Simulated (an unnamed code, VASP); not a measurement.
# Cs12HPt6C12 (start site: H_i hop between voids (1.5 A)) in two plane-wave programs, part 2 of 2

Wanted: the spread between two codes on one cell, functional and k mesh. The unnamed-code run is a path of several images between two structures; VASP solves one of them, and the two are compared there.

VASP 6.6.1 and the unnamed code.

So far: Set-up; the unnamed code: path of images, PBEsol.

**3. VASP: single point, PBEsol**

Level of this step: VASP Kohn-Sham DFT of a periodic cell, PBEsol, VASP PAW PBE potentials, recommended; plane waves and PAW (Cs_sv, Pt, C, H) (VASP).

The same cell, functional, mesh and smearing now go to VASP, with its own data sets.

Lines of VASP's logs that name or quote its potential files are left out.

INCAR

```
SYSTEM = Cs12HPt6C12
PREC = Accurate
ENCUT = 520
EDIFF = 1E-7
ISMEAR = -1
SIGMA = 0.01
LREAL = Auto
LASPH = .TRUE.
NELM = 60
ALGO = Normal
ISIF = 2
LWAVE = .FALSE.
LCHARG = .FALSE.
GGA = PS
NBANDS = 130
NELECT = 216.0
```

POSCAR

```
Cs12HPt6C12
1.0
    8.3793299700      4.8378084200      0.0000000000
   -8.3793299700      4.8378084200      0.0000000000
    0.0000000000      0.0000000000     10.4104297200
Cs Pt C H
12 6 12 1
Direct
    0.0005124652      0.6646101938      0.1282475398
    0.3297387559      0.3300035742      0.1412939753
    0.6650388643      0.0009308724      0.1282223727
   -0.0037808215      0.3432215057      0.3578578503
    0.3434354658     -0.0042876828      0.3571686376
    0.6686238020      0.6681544328      0.3580622607
    0.0019052085      0.6602663208      0.6341812180
    0.3522467835      0.3521535780      0.6496723173
    0.6599859432      0.0018343941      0.6343048440
    0.0008718753      0.3337180587      0.8627826364
    0.3337146875      0.0011487174      0.8629128904
    0.6646888831      0.6647992738      0.8679926039
   -0.0048154939     -0.0047863746     -0.0076332104
    0.3328126908      0.6668219744     -0.0006517502
    0.6663001809      0.3330271137     -0.0004025770
    0.0292407073      0.0289840042      0.4961544469
    0.3355884173      0.6643058696      0.4994059938
    0.6647438781      0.3351338723      0.4996348988
   -0.0139241475     -0.0139068430      0.1856219245
    0.3352610093      0.6655334786      0.1889824006
    0.6648637339      0.3350212512      0.1892347437
    0.0036022098      0.0033482515      0.3052619426
    0.3363234759      0.6632702616      0.3097091174
    0.6636719644      0.3355993130      0.3099750046
   -0.0148496069     -0.0147553273      0.6832166578
    0.3345511430      0.6685224760      0.6891064243
    0.6685576836      0.3347257412      0.6893673165
   -0.0054324010     -0.0053292901      0.8048394951
    0.3330607626      0.6678711842      0.8098705074
    0.6680675457      0.3333336218      0.8101193925
    0.1745841438      0.1729258967      0.4293305003
```

KPOINTS

```
Automatic mesh
0
G
  1 1 1
  0 0 0
```

PAW data sets: Cs_sv, Pt, C and H (PBE family, release 64).

The run is started by

```sh
$ mpirun -np 1 vasp_gam > vasp.out
```

Numbers of over 12 decimals in the logs are rounded to 6 here.

Output:

```text
[banner, memory and clock lines left out]
POSCAR found type information on POSCAR CsPtC H
[...]
|                                                                             |
|                                                                             |
|     You enforced a specific xc type in the INCAR file but a different       |
|     [... a line on the potential file left out ...]
|     I HOPE YOU KNOW WHAT YOU ARE DOING!                                     |
|                                                                             |

 LDA part: xc-table for (Slater+PW92), standard interpolation
 POSCAR, INCAR and KPOINTS ok, starting setup
[...]
entering main loop
N       E                     dE             d eps       ncg     rms          rms(c)
DAV:   1     0.210261938673E+04    0.21026E+04   -0.10587E+05   260   0.153E+03
DAV:   2     0.736512146875E+02   -0.20290E+04   -0.19632E+04   400   0.309E+02
DAV:   3    -0.189341567430E+03   -0.26299E+03   -0.26022E+03   296   0.114E+02
DAV:   4    -0.198528791023E+03   -0.91872E+01   -0.91364E+01   312   0.226E+01
[...]
DAV:  18    -0.173228486350E+03   -0.29926E-05   -0.44851E-06   312   0.498E-03    0.168E-03
DAV:  19    -0.173228486783E+03   -0.43292E-06   -0.86705E-07   272   0.243E-03    0.874E-04
DAV:  20    -0.173228486844E+03   -0.60503E-07   -0.12033E-07   184   0.931E-04
   1 F= -.17322849E+03 E0= -.17322849E+03  d E =-.995362E-07
[... lines that VASP prints between these steps are left out ...]
```

From OUTCAR (step 3):

```text
 POSITION                                       TOTAL-FORCE (eV/Angst)
 -----------------------------------------------------------------------------------
     -5.56469      3.21774      1.33511        -0.002748      0.001547      0.002434
     -0.00222      3.19171      1.47093         0.000330     -0.000310      0.000998
      5.56478      3.22183      1.33485         0.002930     -0.000616      0.002841
      5.47168      6.47996      3.72545         0.006383     -0.004065     -0.003035
     -5.46564      6.47854      3.71828        -0.003814     -0.003598     -0.001202
      0.00393      6.46708      3.72758        -0.001562      0.008572     -0.001477
     -5.51662      3.20346      6.60210        -0.008891      0.005213      0.003431
      0.00078      3.40775      6.76337        -0.000286     -0.007703      0.006870
      5.51487      3.20176      6.60339         0.010688      0.003759      0.003079
     -2.78903      1.61868      8.98194         0.004949     -0.001423     -0.002565
      2.78668      1.62000      8.98329        -0.004520     -0.002530     -0.003131
     -0.00093      6.43181      9.03618        -0.001110     -0.001667     -0.004759
     -0.00024      9.62916     10.33096        -0.000574     -0.009621      0.006918
     -2.79877      4.83604     10.40364         0.001769      0.001322      0.004339
[...]
-----------------------------------------------------------------------------------
    total drift:                                0.006577      0.024551      0.002767

  FREE ENERGIE OF THE ION-ELECTRON SYSTEM (eV)
  ---------------------------------------------------
  free  energy   TOTEN  =      -173.2284868439 eV

  energy  without entropy=     -173.2284867443  energy(sigma->0) =     -173.22848679

[... 1 further part left out ...]
[key lines of the parts left out:]
E-fermi :   2.6881
```

The cell is charged against a uniform background.

The run ends at a pressure of -0.27 GPa, with forces up to 0.13 eV/Å.

**4. Differences**

Known differences besides the potentials themselves: the cutoff is 420 eV in the unnamed code and 520 eV in VASP (PREC = Accurate, projectors in real space); the unnamed code makes its cores anew for this functional, VASP keeps those of its PBE data sets. Total energies have different zeros and are not compared.

Forces on 7 of the 31 atoms, those with the largest forces and the largest differences (eV/Å; atoms numbered as in POSCAR):

```
atom         unnamed x, y, z            VASP x, y, z
 C19     0.004, 0.003, 0.002   0.003, -0.007, -0.112
 C21     0.009, 0.004, 0.002    0.009, 0.003, -0.102
 C22    -0.005, 0.000, 0.012    -0.004, 0.010, 0.119
 C25  -0.004, -0.010, -0.012  -0.005, -0.006, -0.130
 C27     0.007, 0.001, 0.002    0.008, 0.008, -0.108
 C28     0.002, 0.009, 0.004     0.003, 0.015, 0.103
 C30   -0.007, -0.004, 0.001   -0.004, -0.003, 0.104
```

The forces differ by 40 meV/Å r.m.s., where the r.m.s. force is 0.004 eV/Å in the unnamed code and 0.040 eV/Å in VASP: the atoms lie near their places of rest in the unnamed code, so a percentage would say little (all taken over all components). The cell carries a charge of +1 e against a uniform background, so its pressure also hangs on how the neutralising background is counted, and in a defect's cell a gap may be the spacing between its levels.

**5. What came out**

| Quantity | Value |
| --- | --- |
| r.m.s. force difference (single point, PBEsol) | 40 meV/Å |

What this shows: The r.m.s. force difference is 40 meV/Å (single point, PBEsol), beyond the 12 meV/Å picked in this series as the mark of a large difference. The data sets hold unlike numbers of valence electrons (264 in the unnamed code and 216 in VASP), so part of the differences may come from the potentials. What causes the difference of the single point, PBEsol pair stays open here. How closely two codes agree says nothing of how well the functional describes the real material.

[Lines on the potential files, build, host, timing and source positions are cut from VASP's logs without a mark.]

[Logs are printed without paths, hosts, clocks, repeated set-up lines and the standing remarks that a program may print on its own settings, such as how far it seeks lower states.]

[Hosts, paths, dates, database ids (printed as entryN), source tags and the programs' standing remarks are cut or masked in the printed files.]

[VASP runs that did not converge can be left out without a line of their own.]
